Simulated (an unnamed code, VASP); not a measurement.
# Cross-check of BP between VASP and the unnamed code, part 2 of 2

Aim: how closely do two programs agree when they are given the same cell, functional and k mesh? The cell is taken from a series of runs on this material, whose earlier steps may have relaxed, scaled, displaced or heated it; both programs get it as it stands.

VASP 6.6.1 and the unnamed code.

So far: Starting point; the unnamed code: zone-centre phonons, PBE.

## (3) VASP: zone-centre phonons, PBE

Level of this step: PBE; plane waves and PAW (B, P) (VASP).

The same cell, functional and mesh now go to VASP, with its own data sets.

Lines of VASP's logs that name or quote its potential files are left out.

INCAR

```
SYSTEM = BP
PREC = Accurate
ENCUT = 500
EDIFF = 1E-08
NELM = 120
ISMEAR = 0
SIGMA = 0.01
LREAL = .FALSE.
ALGO = Normal
GGA = PE
NBANDS = 10
LORBIT = 11
LWAVE = .FALSE.
LCHARG = .FALSE.
ISIF = 2
IBRION = 8
LEPSILON = .TRUE.
LASPH = .TRUE.
GGA_COMPAT = .FALSE.
EFERMI = MIDGAP
KPAR = 2
```

POSCAR

```
BP
1.0
    0.0000000000      2.2967034705      2.2967034705
    2.2967034705      0.0000000000      2.2967034705
    2.2967034705      2.2967034705      0.0000000000
B P
1 1
Direct
    0.0000000000      0.0000000000      0.0000000000
    0.2500000000      0.2500000000      0.2500000000
```

KPOINTS

```
Automatic mesh
0
Gamma
12 12 12
0 0 0
```

The projector-augmented-wave data sets are B and P (PBE family, release 64).

Launch:

```console
$ mpirun -np 2 vasp_std
```

Numbers of over 12 decimals in the logs are rounded to 6 here.

Output:

```text
[banner, memory and clock lines left out]
running    2 mpi-ranks, on    1 nodes
 distrk:  each k-point on    1 cores,    2 groups
 distr:  one band on    1 cores,    1 groups

 POSCAR found type information on POSCAR B P
 POSCAR found :  2 types and       2 ions
 LDA part: xc-table for (Slater+PW92), standard interpolation
 POSCAR, INCAR and KPOINTS ok, starting setup
 FFT: planning ... GRIDC
 FFT: planning ... GRID_SOFT
 FFT: planning ... GRID
 WAVECAR not read
 entering main loop
       N       E                     dE             d eps       ncg     rms          rms(c)
DAV:   1     0.853514703751E+01    0.85351E+01   -0.39169E+03  1440   0.699E+02
DAV:   2    -0.129733422173E+02   -0.21508E+02   -0.20470E+02  2058   0.107E+02
DAV:   3    -0.135500426455E+02   -0.57670E+00   -0.57522E+00  1800   0.161E+01
DAV:   4    -0.135523365976E+02   -0.22940E-02   -0.22937E-02  1822   0.117E+00
DAV:   5    -0.135523463573E+02   -0.97596E-05   -0.97595E-05  1746   0.710E-02    0.683E+00
DAV:   6    -0.130068589757E+02    0.54549E+00   -0.13444E+00  1618   0.528E+00    0.371E+00
DAV:   7    -0.129269573949E+02    0.79902E-01   -0.20608E-01  1880   0.242E+00    0.127E+00
DAV:   8    -0.129194756940E+02    0.74817E-02   -0.26845E-02  1694   0.959E-01    0.191E-01
DAV:   9    -0.129197914468E+02   -0.31575E-03   -0.66426E-04  1656   0.184E-01    0.109E-01
DAV:  10    -0.129199933937E+02   -0.20195E-03   -0.29099E-04  1714   0.111E-01    0.287E-02
DAV:  11    -0.129200029899E+02   -0.95962E-05   -0.10280E-05  1838   0.229E-02    0.291E-02
DAV:  12    -0.129200040071E+02   -0.10172E-05   -0.38817E-06  1658   0.107E-02    0.684E-03
DAV:  13    -0.129200039753E+02    0.31817E-07   -0.78089E-08  1828   0.209E-03    0.409E-03
DAV:  14    -0.129200040520E+02   -0.76669E-07   -0.34206E-08  1606   0.113E-03    0.281E-04
DAV:  15    -0.129200040251E+02    0.26867E-07   -0.24913E-09   858   0.343E-04    0.586E-04
DAV:  16    -0.129200040283E+02   -0.32010E-08   -0.62570E-10   794   0.135E-04
   1 F= -.12920004E+02 E0= -.12920004E+02  d E =0.000000E+00
 Linear response reoptimize wavefunctions to high precision
DAV:   1    -0.129200040276E+02    0.73226E-09   -0.39079E-11   922   0.420E-05
DAV:   2    -0.129200040276E+02   -0.39790E-11   -0.28655E-12   778   0.118E-05
 Linear response G [H, r] |phi>, progress :
  Direction:   1
       N       E                     dE             d eps       ncg     rms
RMM:   1    -0.443815865210E+02   -0.44382E+02   -0.86942E+01  3646   0.451E+01
RMM:   2    -0.329957200737E+02    0.11386E+02   -0.26885E+00  2349   0.115E+01
RMM:   3    -0.330036762932E+02   -0.79562E-02   -0.48754E-02  2477   0.127E+00
RMM:   4    -0.330024906794E+02    0.11856E-02    0.12371E-03  2557   0.164E-01
RMM:   5    -0.330026606275E+02   -0.16995E-03    0.39838E-05  2565   0.223E-02
RMM:   6    -0.330026636296E+02   -0.30021E-05    0.23581E-05  2640   0.354E-03
RMM:   7    -0.330026659114E+02   -0.22818E-05    0.10086E-07  2567   0.673E-04
RMM:   8    -0.330026653281E+02    0.58325E-06    0.15866E-06  2248   0.222E-04
RMM:   9    -0.330026653450E+02   -0.16871E-07    0.32660E-06  1876   0.162E-04
RMM:  10    -0.330026653054E+02    0.39622E-07    0.90014E-06  1677   0.158E-04
RMM:  11    -0.330026651403E+02    0.16503E-06   -0.41172E-05  1446   0.158E-04
RMM:  12    -0.330026654656E+02   -0.32525E-06    0.45958E-06  1232   0.159E-04
 Linear response G [H, r] |phi>, progress :
  Direction:   2
       N       E                     dE             d eps       ncg     rms
RMM:   1    -0.412323362855E+02   -0.41232E+02   -0.85846E+01  3628   0.431E+01
RMM:   2    -0.339967784905E+02    0.72356E+01   -0.17357E+00  2334   0.987E+00
RMM:   3    -0.340224401976E+02   -0.25662E-01   -0.32007E-02  2459   0.105E+00
RMM:   4    -0.340216342643E+02    0.80593E-03    0.13160E-03  2563   0.139E-01
RMM:   5    -0.340217987971E+02   -0.16453E-03    0.36211E-05  2572   0.189E-02
RMM:   6    -0.340218012351E+02   -0.24380E-05    0.21777E-05  2636   0.299E-03
RMM:   7    -0.340218034206E+02   -0.21855E-05   -0.45257E-07  2545   0.516E-04
RMM:   8    -0.340218030741E+02    0.34650E-06    0.13079E-07  2187   0.137E-04
RMM:   9    -0.340218029597E+02    0.11441E-06    0.58316E-06  1895   0.878E-05
RMM:  10    -0.340218029571E+02    0.25739E-08    0.11129E-06  1776   0.850E-05
RMM:  11    -0.340218029735E+02   -0.16327E-07    0.20200E-06  1473   0.849E-05
RMM:  12    -0.340218029279E+02    0.45566E-07    0.32988E-06  1238   0.856E-05
 Linear response G [H, r] |phi>, progress :
  Direction:   3
       N       E                     dE             d eps       ncg     rms
RMM:   1    -0.248242676108E+02   -0.24824E+02    0.69476E+01  3500   0.421E+01
RMM:   2    -0.202941718610E+02    0.45301E+01   -0.24526E+00  2318   0.103E+01
RMM:   3    -0.202702942803E+02    0.23878E-01   -0.46665E-02  2437   0.119E+00
RMM:   4    -0.202695930040E+02    0.70128E-03   -0.52628E-04  2513   0.157E-01
RMM:   5    -0.202695932933E+02   -0.28925E-06   -0.15874E-05  2521   0.226E-02
RMM:   6    -0.202695933953E+02   -0.10197E-06   -0.21444E-07  2567   0.366E-03
RMM:   7    -0.202695933991E+02   -0.38856E-08    0.55272E-07  2455   0.703E-04
RMM:   8    -0.202695933920E+02    0.71825E-08   -0.11543E-06  2175   0.219E-04
RMM:   9    -0.202695934382E+02   -0.46254E-07   -0.20839E-07  1835   0.149E-04
[...]
RMM:   4    -0.584019188317E+00   -0.21111E-01   -0.74191E-03  9228   0.513E-01    0.130E-01
RMM:   5    -0.591144024702E+00   -0.71248E-02   -0.22065E-04  9302   0.104E-01    0.221E-02
RMM:   6    -0.591284906704E+00   -0.14088E-03   -0.39321E-06  9716   0.139E-02    0.108E-02
RMM:   7    -0.591558062757E+00   -0.27316E-03   -0.20487E-06  9379   0.107E-02    0.637E-04
RMM:   8    -0.591568411005E+00   -0.10348E-04   -0.23133E-08 10080   0.903E-04    0.274E-04
RMM:   9    -0.591572324862E+00   -0.39139E-05   -0.98847E-09  9727   0.565E-04    0.114E-04
RMM:  10    -0.591572496645E+00   -0.17178E-06   -0.19784E-09  8455   0.625E-05    0.247E-05
RMM:  11    -0.591572624958E+00   -0.12831E-06   -0.93143E-09  7333   0.670E-05    0.326E-06
 change of polarisation eV/A/(eV/A) component  1 :     1.102     0.280     0.175
 dielectric tensor                  component  1 :     9.231     2.090     1.310
 Linear response to external field, progress :
  Direction:   2
       N       E                     dE             d eps       ncg     rms          rms(c)
RMM:   1    -0.552242065574E+00   -0.55224E+00   -0.24793E+00 12687   0.301E+00
RMM:   2    -0.574506703835E+00   -0.22265E-01   -0.57996E-03  9119   0.465E-01    0.126E+00
RMM:   3    -0.562908098051E+00    0.11599E-01   -0.69880E-03  9318   0.481E-01    0.722E-01
RMM:   4    -0.584019208798E+00   -0.21111E-01   -0.74179E-03  9230   0.513E-01    0.130E-01
RMM:   5    -0.591143973249E+00   -0.71248E-02   -0.22073E-04  9304   0.104E-01    0.221E-02
RMM:   6    -0.591284793762E+00   -0.14082E-03   -0.39620E-06  9716   0.139E-02    0.109E-02
RMM:   7    -0.591558009865E+00   -0.27322E-03   -0.20574E-06  9367   0.107E-02    0.637E-04
RMM:   8    -0.591568351951E+00   -0.10342E-04   -0.27749E-08 10094   0.903E-04    0.274E-04
RMM:   9    -0.591572263528E+00   -0.39116E-05   -0.12446E-08  9722   0.565E-04    0.114E-04
RMM:  10    -0.591572436677E+00   -0.17315E-06   -0.23609E-09  8474   0.625E-05    0.248E-05
RMM:  11    -0.591572564323E+00   -0.12765E-06   -0.65398E-09  7321   0.669E-05    0.331E-06
 change of polarisation eV/A/(eV/A) component  2 :     0.224     1.102     0.180
 dielectric tensor                  component  2 :     1.673     9.231     1.346
 Linear response to external field, progress :
  Direction:   3
       N       E                     dE             d eps       ncg     rms          rms(c)
RMM:   1    -0.552276391311E+00   -0.55228E+00   -0.24796E+00 12686   0.301E+00
RMM:   2    -0.574506519614E+00   -0.22230E-01   -0.57974E-03  9117   0.465E-01    0.126E+00
RMM:   3    -0.562908075392E+00    0.11598E-01   -0.69928E-03  9317   0.481E-01    0.722E-01
RMM:   4    -0.584018957393E+00   -0.21111E-01   -0.74212E-03  9230   0.513E-01    0.130E-01
RMM:   5    -0.591143972744E+00   -0.71250E-02   -0.22074E-04  9304   0.104E-01    0.221E-02
RMM:   6    -0.591284882941E+00   -0.14091E-03   -0.39544E-06  9720   0.139E-02    0.108E-02
RMM:   7    -0.591558012508E+00   -0.27313E-03   -0.20544E-06  9378   0.107E-02    0.637E-04
RMM:   8    -0.591568365701E+00   -0.10353E-04   -0.25761E-08 10078   0.903E-04    0.274E-04
RMM:   9    -0.591572276998E+00   -0.39113E-05   -0.11131E-08  9749   0.565E-04    0.114E-04
RMM:  10    -0.591572449958E+00   -0.17296E-06   -0.30442E-09  8465   0.625E-05    0.248E-05
RMM:  11    -0.591572577444E+00   -0.12749E-06   -0.41667E-09  7312   0.669E-05    0.330E-06
 change of polarisation eV/A/(eV/A) component  3 :     0.186     0.269     1.102
 dielectric tensor                  component  3 :     1.389     2.010     9.231
 Linear response DOF=           2
 Linear response progress:
  Degree of freedom:   1/  2
       N       E                     dE             d eps       ncg     rms          rms(c)
RMM:   1    -0.444187426943E-01   -0.44419E-01   -0.42798E-03 13631   0.114E+00
RMM:   2    -0.409014175234E-01    0.35173E-02   -0.15721E-03  8830   0.239E-01    0.134E-01
RMM:   3    -0.408984826748E-01    0.29348E-05   -0.29564E-04  9190   0.773E-02    0.721E-02
RMM:   4    -0.412386782780E-01   -0.34020E-03   -0.25608E-04  8982   0.743E-02    0.949E-03
RMM:   5    -0.411931635016E-01    0.45515E-04   -0.59000E-06  9495   0.115E-02    0.112E-03
RMM:   6    -0.411917626280E-01    0.14009E-05   -0.56491E-07  9518   0.151E-03    0.519E-04
RMM:   7    -0.411902176600E-01    0.15450E-05   -0.43447E-07  9627   0.491E-04    0.110E-04
RMM:   8    -0.411905967768E-01   -0.37912E-06   -0.43580E-08  9783   0.133E-04    0.265E-05
RMM:   9    -0.411904475710E-01    0.14921E-06    0.70214E-08  9944   0.437E-05    0.585E-06
RMM:  10    -0.411904696113E-01   -0.22040E-07    0.20647E-08 10018   0.177E-05    0.104E-06
RMM:  11    -0.411904601168E-01    0.94945E-08    0.39853E-08  9312   0.940E-06    0.364E-07
 first order change of Fermi-energy  -0.25235E+01
 force on displaced ion       1 direction 1 : -17.696  -0.000  -0.000
 Born effective charge ion    1 direction 1 :  -0.380   0.000   0.000
 Linear response progress:
  Degree of freedom:   2/  2
       N       E                     dE             d eps       ncg     rms          rms(c)
RMM:   1    -0.435893656476E-01   -0.43589E-01    0.66077E-03 13066   0.142E+00
RMM:   2    -0.407976764383E-01    0.27917E-02    0.23926E-04  8692   0.221E-01    0.143E-01
RMM:   3    -0.409010561538E-01   -0.10338E-03    0.30990E-05  9255   0.366E-02    0.818E-02
RMM:   4    -0.411468352074E-01   -0.24578E-03   -0.67130E-05  9096   0.372E-02    0.837E-03
RMM:   5    -0.411130758968E-01    0.33759E-04   -0.11524E-05  9636   0.595E-03    0.416E-03
RMM:   6    -0.411034212408E-01    0.96547E-05   -0.18051E-06  9547   0.101E-03    0.224E-03
RMM:   7    -0.411017276285E-01    0.16936E-05   -0.50004E-07  9439   0.785E-04    0.117E-04
RMM:   8    -0.411011580611E-01    0.56957E-06   -0.41812E-07  9844   0.953E-05    0.626E-05
RMM:   9    -0.411011221947E-01    0.35866E-07   -0.41492E-07  9716   0.450E-05    0.133E-05
RMM:  10    -0.411011388355E-01   -0.16641E-07   -0.35254E-07 10156   0.158E-05    0.870E-06
RMM:  11    -0.411011263272E-01    0.12508E-07   -0.26425E-07  9247   0.975E-06    0.298E-07
RMM:  12    -0.411011245405E-01    0.17867E-08   -0.23431E-07  6517   0.725E-06    0.235E-07
RMM:  13    -0.411011201798E-01    0.43606E-08   -0.18475E-07  3780   0.721E-06    0.116E-08
 first order change of Fermi-energy   0.25238E+01
 force on displaced ion       2 direction 1 : -17.695   0.000   0.000
 Born effective charge ion    2 direction 1 :   0.377   0.000   0.000
 Born effective charges drift removed
 Linear response finished
```

Parts of OUTCAR (step 3):

```text
ion  position               nearest neighbor table
   1  0.000  0.000  0.000-   2 1.99   2 1.99   2 1.99   2 1.99
   2  0.250  0.250  0.250-   1 1.99   1 1.99   1 1.99   1 1.99

  LATTYP: Found a face centered cubic cell.
 ALAT       =     4.5934069410

 Subroutine GETGRP returns: Found 24 space group operations
 (whereof 24 operations were pure point group operations)

The static configuration has the point symmetry T_d .

 Found     72 irreducible k-points:

   k-points           NKPTS =     72   k-points in BZ     NKDIM =     72   number of bands    NBANDS=     10

   dimension x,y,z NGX =    24 NGY =   24 NGZ =   24
   dimension x,y,z NGXF=    48 NGYF=   48 NGZF=   48

   ENCUT  =  500.0 eV  36.75 Ry    6.06 a.u.   5.92  5.92  5.92*2*pi/ulx,y,z

   NELECT =       8.0000    total number of electrons

 k-points in reciprocal lattice and weights: Automatic mesh
   0.00000000  0.00000000  0.00000000       0.001
   0.08333333  0.00000000  0.00000000       0.005
   0.16666667  0.00000000  0.00000000       0.005
   0.25000000  0.00000000  0.00000000       0.005
   0.33333333  0.00000000  0.00000000       0.005
   0.41666667  0.00000000  0.00000000       0.005
   0.50000000  0.00000000  0.00000000       0.002
   0.08333333  0.08333333  0.00000000       0.003
   0.16666667  0.08333333  0.00000000       0.014
[...]
-0.33333333  0.50000000  0.16666667       0.007
  -0.25000000  0.50000000  0.25000000       0.003

 average (electrostatic) potential at core
       1 -25.3091       2 -81.6894

  Total       -0.7128776     -0.7128776     -0.7128776      0.0000000      0.0000000      0.0000000
  in kB      -47.1390417    -47.1390417    -47.1390417      0.0000000      0.0000000      0.0000000
  external PRESSURE =     -47.1390417 kB  Pullay stress =       0.0000000 kB

  energy-cutoff  :      500.00
  volume of cell :       24.23
      direct lattice vectors                 reciprocal lattice vectors
     0.000000000  2.296703470  2.296703470    -0.217703333  0.217703333  0.217703333
     2.296703470  0.000000000  2.296703470     0.217703333 -0.217703333  0.217703333
     2.296703470  2.296703470  0.000000000     0.217703333  0.217703333 -0.217703333

 POSITION                                       TOTAL-FORCE (eV/Angst)
 -----------------------------------------------------------------------------------
      0.00000      0.00000      0.00000        -0.000000     -0.000000     -0.000000
      1.14835      1.14835      1.14835         0.000000      0.000000      0.000000
 -----------------------------------------------------------------------------------
    total drift:                                0.000000      0.000000      0.000000

 MACROSCOPIC STATIC DIELECTRIC TENSOR (including local field effects in DFT)
 ------------------------------------------------------
           9.231201     0.000000     0.000000
           0.000000     9.231201    -0.000000
           0.000000     0.000000     9.231201
 ------------------------------------------------------

 PIEZOELECTRIC TENSOR (including local field effects)  for field in x, y, z        (C/m^2)
          XX          YY          ZZ          XY          YZ          ZX
  --------------------------------------------------------------------------------
  x    -0.00000    -0.00000     0.00000     0.00000     0.05629     0.00000
  y     0.00000     0.00000     0.00000     0.00000     0.00000     0.05629
  z     0.00000     0.00000    -0.00000     0.05629     0.00000     0.00000

 BORN EFFECTIVE CHARGES (including local field effects) (in |e|, cummulative output)
 ---------------------------------------------------------------------------------
 ion    1
    1    -0.38008     0.00000     0.00000
    2     0.00000    -0.38008     0.00000
    3    -0.00000    -0.00000    -0.38008
 ion    2
    1     0.38008     0.00000     0.00000
    2     0.00000     0.38008     0.00000
    3     0.00000     0.00000     0.38008

 Eigenvectors and eigenvalues of the dynamical matrix
 ----------------------------------------------------

   1 f  =   23.230520 THz   145.961661 2PiTHz  774.886735 cm-1    96.073667 meV
             X         Y         Z           dx          dy          dz
      0.000000  0.000000  0.000000     0.608802    0.608802    0.000000
      1.148352  1.148352  1.148352    -0.359667   -0.359667    0.000000

   2 f  =   23.230520 THz   145.961661 2PiTHz  774.886735 cm-1    96.073667 meV
             X         Y         Z           dx          dy          dz
      0.000000  0.000000  0.000000     0.608802   -0.608802    0.000000
      1.148352  1.148352  1.148352    -0.359667    0.359667    0.000000

   3 f  =   23.230520 THz   145.961661 2PiTHz  774.886735 cm-1    96.073667 meV
             X         Y         Z           dx          dy          dz
      0.000000  0.000000  0.000000     0.000000    0.000000    0.860976
      1.148352  1.148352  1.148352     0.000000   -0.000000   -0.508645

   4 f/i=    0.000238 THz     0.001497 2PiTHz    0.007946 cm-1     0.000985 meV
             X         Y         Z           dx          dy          dz
      0.000000  0.000000  0.000000     0.000932    0.146431    0.487111
      1.148352  1.148352  1.148352     0.001578    0.247861    0.824526

   5 f/i=    0.000238 THz     0.001497 2PiTHz    0.007946 cm-1     0.000985 meV
             X         Y         Z           dx          dy          dz
      0.000000  0.000000  0.000000     0.494949   -0.112538    0.032883
      1.148352  1.148352  1.148352     0.837792   -0.190491    0.055660

   6 f/i=    0.000238 THz     0.001497 2PiTHz    0.007946 cm-1     0.000985 meV
             X         Y         Z           dx          dy          dz
      0.000000  0.000000  0.000000     0.117240    0.473934   -0.142694
      1.148352  1.148352  1.148352     0.198450    0.802221   -0.241535

 MACROSCOPIC STATIC DIELECTRIC TENSOR IONIC CONTRIBUTION
 ------------------------------------------------------
           0.060969    -0.000000     0.000000
          -0.000000     0.060969    -0.000000
           0.000000    -0.000000     0.060969
 ------------------------------------------------------

 ELASTIC MODULI CONTR FROM IONIC RELAXATION (kBar)
 Direction    XX          YY          ZZ          XY          YZ          ZX
 --------------------------------------------------------------------------------
 XX          -0.0000      0.0000      0.0000     -0.0000      0.0000     -0.0000
 YY           0.0000     -0.0000      0.0000     -0.0000     -0.0000      0.0000
 ZZ           0.0000      0.0000     -0.0000      0.0000     -0.0000     -0.0000
 XY          -0.0000     -0.0000      0.0000   -111.9904     -0.0000      0.0000
 YZ           0.0000     -0.0000     -0.0000     -0.0000   -111.9904      0.0000
 ZX          -0.0000      0.0000     -0.0000      0.0000      0.0000   -111.9904
 --------------------------------------------------------------------------------

 PIEZOELECTRIC TENSOR IONIC CONTR  for field in x, y, z        (C/m^2)
          XX          YY          ZZ          XY          YZ          ZX
  --------------------------------------------------------------------------------
  x     0.00000    -0.00000    -0.00000    -0.00000    -0.07775     0.00000
  y    -0.00000     0.00000    -0.00000     0.00000     0.00000    -0.07775
  z    -0.00000    -0.00000     0.00000    -0.07775    -0.00000     0.00000
```

## (4) Differences

Known differences besides the potentials themselves: fixed occupations in the unnamed code, narrow Gaussian smearing in VASP; VASP's run holds the zone centre alone; VASP's response is taken on the typed mesh, the unnamed code refines its own for the field response alone; the cutoff is 420 eV in the unnamed code and 500 eV in VASP. Total energies have different zeros and are not compared.

Compared:

| quantity | unnamed code | VASP | difference |
| --- | --- | --- | --- |
| ε∞ xx | 9.18 | 9.23 | -0.59 % |
| ε∞ yy | 9.18 | 9.23 | -0.59 % |
| ε∞ zz | 9.18 | 9.23 | -0.59 % |
| Born charge of B1 (mean of the diagonal) (e) | -0.40 | -0.38 | -0.02 |
| Born charge of P2 (mean of the diagonal) (e) | 0.40 | 0.38 | +0.02 |
| optical mode 1 to 3 (cm⁻¹) | 776.1 | 774.9 | +0.15 % |

Modes are paired by rising frequency, not by their patterns, so a pair may set unlike modes beside each other; they are those without the splitting of longitudinal modes.

## (5) Summary of results

| Property | Result |
| --- | --- |
| r.m.s. difference of the optical zone-centre modes, each program's sorted by frequency (zone-centre phonons, PBE) | 1.2 cm⁻¹ |
| difference in ε∞ xx (zone-centre phonons, PBE) | -0.6 % |

The r.m.s. difference of the optical zone-centre modes, each program's sorted by frequency is 1.2 cm⁻¹ (zone-centre phonons, PBE). Among the rows given in per cent, the largest difference of the zone-centre phonons, PBE pair is in ε∞ xx, -0.6 %. How closely two codes agree says nothing of how well the functional describes the real material.

[Lines on the potential files, build, host, timing and source positions are cut from VASP's logs without a mark.]

[Logs are printed without paths, hosts, clocks, repeated set-up lines and the standing remarks that a program may print on its own settings, such as how far it seeks lower states.]

[Hosts, paths, dates, database ids (printed as entryN), source tags and the programs' standing remarks are cut or masked in the printed files.]

[VASP runs that did not converge can be left out without a line of their own.]
